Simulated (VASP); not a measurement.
# CrNi3 (Pm-3m) in VASP: single point with r2SCAN

Aim: the single point of CrNi3 with r2SCAN.

All numbers are computed with VASP 6.6.1; they aren't measurements. Logs are shortened: lines on timing, memory, paths and dates and some standing lists are left out, and cuts for length are marked.

**1. The cell of the first run**

Symmetry: Pm-3m, No. 221, cubic system. The conventional cell has a = 3.545 Å, b = 3.545 Å, c = 3.545 Å, α = 90.00°, β = 90.00°, γ = 90.00°. Within 3.3 Å of Cr (site symmetry m-3m) lie 12 Ni at 2.51 Å. Ni (site symmetry 4/mmm) has 4 Cr at 2.51 Å and 8 Ni at 2.51 Å within 3.3 Å.

**2. Single point, r2SCAN, collinear spin, ferrimagnetic start**

Contents of POSCAR:

```
CrNi3
1.0
    3.5445650000      0.0000000000      0.0000000000
    0.0000000000      3.5445650000      0.0000000000
    0.0000000000      0.0000000000      3.5445650000
Cr Ni
1 3
Direct
    0.0000000000      0.0000000000      0.0000000000
    0.0000000000      0.5000000000      0.5000000000
    0.5000000000      0.5000000000      0.0000000000
    0.5000000000      0.0000000000      0.5000000000
```

Contents of INCAR.step1:

```
PREC     = Accurate       # precision mode
ENCUT    = 660            # plane-wave cutoff, eV
ISMEAR   = 1              # smearing method
SIGMA    = 0.05           # smearing width, eV
LREAL    = F              # projectors in reciprocal space
LASPH    = T              # aspherical terms in the spheres
NELM     = 200            # most SCF steps
ISPIN    = 2              # spin polarisation
MAGMOM   = 3 -1.5 1.5 -1.5 # initial moments
LMAXMIX  = 4              # l up to which the mixer works
NBANDS   = 33             # bands
GGA      = PE             # functional
ALGO     = Normal         # electronic algorithm
EDIFF    = 1E-5           # SCF threshold, eV
LWAVE    = T              # write WAVECAR
LCHARG   = F              # write CHGCAR
GGA_COMPAT= F
```

Contents of INCAR.step2:

```
PREC     = Accurate       # precision mode
ENCUT    = 660            # plane-wave cutoff, eV
EDIFF    = 1E-6           # SCF threshold, eV
ISMEAR   = 1              # smearing method
SIGMA    = 0.05           # smearing width, eV
LREAL    = F              # projectors in reciprocal space
LASPH    = T              # aspherical terms in the spheres
NELM     = 200            # most SCF steps
ALGO     = Normal         # electronic algorithm
ISIF     = 2              # what is computed and relaxed
LWAVE    = F              # write WAVECAR
LCHARG   = T              # write CHGCAR
ISPIN    = 2              # spin polarisation
MAGMOM   = 3 -1.5 1.5 -1.5 # initial moments
LORBIT   = 11             # projections on sites
LMAXMIX  = 4              # l up to which the mixer works
METAGGA  = R2SCAN         # meta-GGA
LMIXTAU  = T            
LELF     = T              # ELF
LVHAR    = T            
NBANDS   = 33             # bands
ISTART   = 1            
GGA_COMPAT= F
```

Contents of KPOINTS:

```
regular mesh
0
Gamma
  8 8 8
```

Potentials or basis: VASP PAW PBE potentials, release 64 (Cr_pv, Ni).

Run with:

```sh
cat potpaw_PBE.64/Cr_pv/POTCAR potpaw_PBE.64/Ni/POTCAR > POTCAR
cp INCAR.step1 INCAR
mpirun -np 1 vasp_std > vasp.out
cp INCAR.step2 INCAR
mpirun -np 1 vasp_std > vasp.out
```

OUTCAR:

```text
PREC = Accurate
   ENCUT = 660
   EDIFF = 1E-6
   ISMEAR = 1
   LREAL = F
   LASPH = T
   NELM = 200
   ISIF = 2
   ISPIN = 2
   LORBIT = 11
   METAGGA = R2SCAN
   ISTART = 1

 ion  position               nearest neighbor table
   1  0.000  0.000  0.000-   2 2.51   3 2.51   4 2.51   2 2.51   4 2.51   2 2.51   3 2.51   2 2.51
                             3 2.51   4 2.51   4 2.51   3 2.51
   2  0.000  0.500  0.500-   1 2.51   3 2.51   4 2.51   1 2.51   3 2.51   1 2.51   4 2.51   1 2.51
                             3 2.51   4 2.51   3 2.51   4 2.51
   3  0.500  0.500  0.000-   1 2.51   2 2.51   4 2.51   2 2.51   4 2.51   1 2.51   4 2.51   4 2.51
                             1 2.51   2 2.51   2 2.51   1 2.51
   4  0.500  0.000  0.500-   1 2.51   2 2.51   3 2.51   1 2.51   3 2.51   2 2.51   3 2.51   3 2.51
                             1 2.51   2 2.51   1 2.51   2 2.51

  LATTYP: Found a simple cubic cell.
 ALAT       =     3.5445650000

  Lattice vectors:

 A1 = (   3.5445650000,   0.0000000000,   0.0000000000)
 A2 = (   0.0000000000,   3.5445650000,   0.0000000000)
 A3 = (   0.0000000000,   0.0000000000,   3.5445650000)

Analysis of symmetry for initial positions (statically):
=====================================================================
 Subroutine PRICEL returns:
 Original cell was already a primitive cell.

 Routine SETGRP: Setting up the symmetry group for a
 simple cubic supercell.

 Subroutine GETGRP returns: Found 48 space group operations
 (whereof 48 operations were pure point group operations)
 out of a pool of 48 trial point group operations.

The static configuration has the point symmetry O_h .

Analysis of symmetry for dynamics (positions and initial velocities):
=====================================================================
 Subroutine PRICEL returns:
 Original cell was already a primitive cell.

 Routine SETGRP: Setting up the symmetry group for a
 simple cubic supercell.

 Subroutine GETGRP returns: Found 48 space group operations
 (whereof 48 operations were pure point group operations)
 out of a pool of 48 trial point group operations.

The dynamic configuration has the point symmetry O_h .

Analysis of structural, dynamic, and magnetic symmetry:
=====================================================================
 Subroutine PRICEL returns:
 Original cell was already a primitive cell.

 Routine SETGRP: Setting up the symmetry group for a
 simple cubic supercell.

 Subroutine GETGRP returns: Found 16 space group operations
 (whereof 16 operations were pure point group operations)
 out of a pool of 48 trial point group operations.

The overall configuration has the point symmetry D_4h.

 Subroutine INISYM returns: Found 16 space group operations
 (whereof 16 operations are pure point group operations),
 and found     1 'primitive' translations

----------------------------------------------------------------------------------------

                                     Primitive cell

  volume of cell :      44.5337

  direct lattice vectors                    reciprocal lattice vectors
     3.544565000  0.000000000  0.000000000     0.282122066  0.000000000  0.000000000
     0.000000000  3.544565000  0.000000000     0.000000000  0.282122066  0.000000000
     0.000000000  0.000000000  3.544565000     0.000000000  0.000000000  0.282122066

  length of vectors
     3.544565000  3.544565000  3.544565000     0.282122066  0.282122066  0.282122066

  position of ions in fractional coordinates (direct lattice)
     0.000000000  0.000000000  0.000000000
     0.000000000  0.500000000  0.500000000
     0.500000000  0.500000000  0.000000000
     0.500000000  0.000000000  0.500000000

  ion indices of the primitive-cell ions
   primitive index   ion index
                 1           1
                 2           2
                 3           3
                 4           4

----------------------------------------------------------------------------------------

 KPOINTS: regular mesh

Automatic generation of k-mesh.
 Grid dimensions read from file:
 generate k-points for:    8    8    8

 Generating k-lattice:

  Cartesian coordinates                     Fractional coordinates (reciprocal lattice)
     0.035265258  0.000000000  0.000000000     0.125000000  0.000000000  0.000000000
     0.000000000  0.035265258  0.000000000     0.000000000  0.125000000  0.000000000
     0.000000000  0.000000000  0.035265258     0.000000000  0.000000000  0.125000000

  Length of vectors
     0.035265258  0.035265258  0.035265258

  Shift w.r.t. Gamma in fractional coordinates (k-lattice)
     0.000000000  0.000000000  0.000000000

 Subroutine IBZKPT returns following result:
 ===========================================

 Found     75 irreducible k-points:

 Following reciprocal coordinates:
            Coordinates               Weight
  0.000000  0.000000  0.000000      1.000000
  0.125000  0.000000  0.000000      4.000000
  0.000000  0.000000  0.125000      2.000000
  0.250000  0.000000  0.000000      4.000000
  0.000000  0.000000  0.250000      2.000000
  0.375000  0.000000  0.000000      4.000000
[... 16 lines left out ...]
  0.375000  0.250000  0.000000      8.000000
  0.000000  0.375000  0.250000      8.000000
 [... further k-points ...]
   k-points           NKPTS =     75   k-points in BZ     NKDIM =     75   number of bands    NBANDS=     33
   number of dos      NEDOS =    301   number of ions     NIONS =      4
   total plane-waves  NPLWV =  27000
   dimension x,y,z NGX =    30 NGY =   30 NGZ =   30
   dimension x,y,z NGXF=    60 NGYF=   60 NGZF=   60
   ions per type =               1   3
   NGX,Y,Z   is equivalent  to a cutoff of  14.07, 14.07, 14.07 a.u.
   NGXF,Y,Z  is equivalent  to a cutoff of  28.14, 28.14, 28.14 a.u.
 SYSTEM =  unknown system
   PREC   = accura    normal or accurate (medium, high low for compatibility)
   ISTART =      1    job   : 0-new  1-cont  2-samecut
   ICHARG =      0    charge: 1-file 2-atom 10-const
   ISPIN  =      2    spin polarized calculation?
   LNONCOLLINEAR =      F non collinear calculations
   LSORBIT =      F    spin-orbit coupling
   LASPH  =      T    aspherical Exc in radial PAW
   ENCUT  =  660.0 eV  48.51 Ry    6.96 a.u.   7.42  7.42  7.42*2*pi/ulx,y,z
   NELM   =    200;   NELMIN=  2; NELMDL=  0     # of ELM steps
   EDIFF  = 0.1E-05   stopping-criterion for ELM
   LREAL  =      F    real-space projection
   EDIFFG = 0.1E-04   stopping-criterion for IOM
   NSW    =      0    number of steps for IOM
   IBRION =     -1    ionic relax: 0-MD 1-quasi-New 2-CG
   NFREE  =      0    steps in history (QN), initial steepest desc. (CG)
   ISIF   =      2    stress and relaxation
   ISYM   =      2    0-nonsym 1-usesym 2-fastsym
   POTIM  = 0.5000    time-step for ionic-motion
   TEBEG  =    0.0;   TEEND  =   0.0 temperature during run
   PSTRESS=    0.0 pullay stress
   NELECT =      42.0000    total number of electrons
   NUPDOWN=      -1.0000    fix difference up-down
   EMIN   =  10.00;   EMAX   =-10.00  energy-range for DOS
   EFERMI =   0.00;   METHOD = LEGACY
   ISMEAR =     1;   SIGMA  =   0.05  broadening in eV -4-tet -1-fermi 0-gaus
   EFERMI_NEDOS =   21; number of points for ismear=-14 and -15
   IALGO  =     38    algorithm
   IMIX   =      4    mixing-type and parameters
     AMIX     =   0.40;   BMIX     =  1.00
     AMIX_MAG =   1.60;   BMIX_MAG =  1.00
  volume/ion in A,a.u.               =      11.13        75.13
  Fermi-wavevector in a.u.,A,eV,Ry     =   1.605443  3.033848 35.068313  2.577448
  Thomas-Fermi vector in A             =   2.701789
   LORBIT       =     11    0 simple, 1 ext, 2 COOP (PROOUT), +10 PAW based schemes
   METAGGA = R2SCAN    functional components
   LHFCALC =     F    Hartree Fock is set to
   AEXX    =    0.0000 exact exchange contribution
   IVDW    =     0    specifies the selected vdW correction
   LEPSILON=     F    determine dielectric tensor
   LRPA    =     F    only Hartree local field effects (RPA)
 spin polarized calculation
 Methfessel and Paxton  Order N= 1 SIGMA  =   0.05
  energy-cutoff  :      660.00
  volume of cell :       44.53
 maximum number of plane-waves:      1747
 NGX is ok and might be reduce to    30
   NGX = 15   NGY = 15   NGZ = 15

 number of electron      41.9999985 magnetization       2.0954478

 Free energy of the ion-electron system (eV)
  ---------------------------------------------------
  ext. energy  EPLUGINS =         0.00000000
  ---------------------------------------------------
  free energy    TOTEN  =       -50.82602064 eV

  energy without entropy =      -50.82667826  energy(sigma->0) =      -50.82623984

 E-fermi :   9.5444     XC(G=0): -14.4530

 val. band max:        9.5384552636   @ k =   0.1250   0.5000   0.3750
 cond. band min:       9.5772543119   @ k =   0.0000   0.0000   0.0000
 fundamental gap:      0.0387990483
 Fermi energy:         9.5443526052

 spin component 1

 k-point     1 :       0.0000    0.0000    0.0000
  band No.  band energies     occupation
      1     -36.4680      1.00000
      2     -36.4680      1.00000
      3     -36.4680      1.00000
      4       0.3546      1.00000
      5       4.4011      1.00000
      6       4.4011      1.00000
[... 853 lines left out ...]
     32      22.4121      0.00000
     33      24.2027      0.00000

 [... further k-points ...]

 spin component 2

 k-point     1 :       0.0000    0.0000    0.0000
  band No.  band energies     occupation
      1     -32.9141      1.00000
      2     -32.9141      1.00000
      3     -32.9141      1.00000
      4       0.4635      1.00000
      5       5.0416      1.00000
      6       5.0729      1.00000
[... 853 lines left out ...]
     32      22.8223      0.00000
     33      24.5216      0.00000

 [... further k-points ...]

------------------------ aborting loop because EDIFF is reached ----------------------------------------

  FORCE on cell =-STRESS in cart. coord.  units (eV):
  Direction    XX          YY          ZZ          XY          YZ          ZX
  --------------------------------------------------------------------------------------
  -------------------------------------------------------------------------------------
  Total       -0.7374545     -0.7374545     -0.7370638      0.0000000      0.0000000      0.0000000
  in kB      -26.5312046    -26.5312046    -26.5171501      0.0000000      0.0000000      0.0000000
  external PRESSURE =     -26.5265198 kB  Pullay stress =       0.0000000 kB

 VOLUME and BASIS-vectors are now :
 -----------------------------------------------------------------------------
  energy-cutoff  :      660.00
  volume of cell :       44.53
      direct lattice vectors                 reciprocal lattice vectors
     3.544565000  0.000000000  0.000000000     0.282122066  0.000000000  0.000000000
     0.000000000  3.544565000  0.000000000     0.000000000  0.282122066  0.000000000
     0.000000000  0.000000000  3.544565000     0.000000000  0.000000000  0.282122066

 POSITION                                       TOTAL-FORCE (eV/Angst)
 -----------------------------------------------------------------------------------
      0.00000      0.00000      0.00000         0.000000      0.000000      0.000000
      0.00000      1.77228      1.77228         0.000000      0.000000      0.000000
      1.77228      1.77228      0.00000         0.000000      0.000000      0.000000
      1.77228      0.00000      1.77228         0.000000      0.000000      0.000000
 -----------------------------------------------------------------------------------
    total drift:                                0.000000      0.000000     -0.000000

  FREE ENERGIE OF THE ION-ELECTRON SYSTEM (eV)
  ---------------------------------------------------
  free  energy   TOTEN  =       -50.8260206361 eV

  energy  without entropy=      -50.8266782559  energy(sigma->0) =      -50.82623984

 total charge

# of ion       s       p       d       tot
------------------------------------------
    1        0.634   6.314   4.067  11.014
    2        0.534   0.549   8.351   9.435
    3        0.534   0.549   8.351   9.435
    4        0.534   0.549   8.351   9.435
--------------------------------------------------
tot          2.237   7.962  29.120  39.318

 magnetization (x)

# of ion       s       p       d       tot
------------------------------------------
    1        0.073   0.043   2.629   2.744
    2       -0.016  -0.010  -0.201  -0.227
    3       -0.016  -0.010  -0.201  -0.227
    4       -0.016  -0.010  -0.201  -0.227
--------------------------------------------------
tot          0.024   0.013   2.026   2.064
```

Run time: 30 min. Hardware: 1 thread of Oxide Virtual Turin-like, shared host; peak memory 0.34 GiB.

What came out:

| Property | Result |
| --- | --- |
| Free energy | -50.8260 eV |
| Pressure | -2.7 GPa |
| Net moment | 2.10 μB per cell |
| Site moments | Cr +2.74; Ni -0.23 μB |
| Valence electrons inside the program's atomic spheres | Cr 11.01; Ni 9.44 |

Caveat: the PAW data sets were made with another functional, which shifts forces and pressure a little.
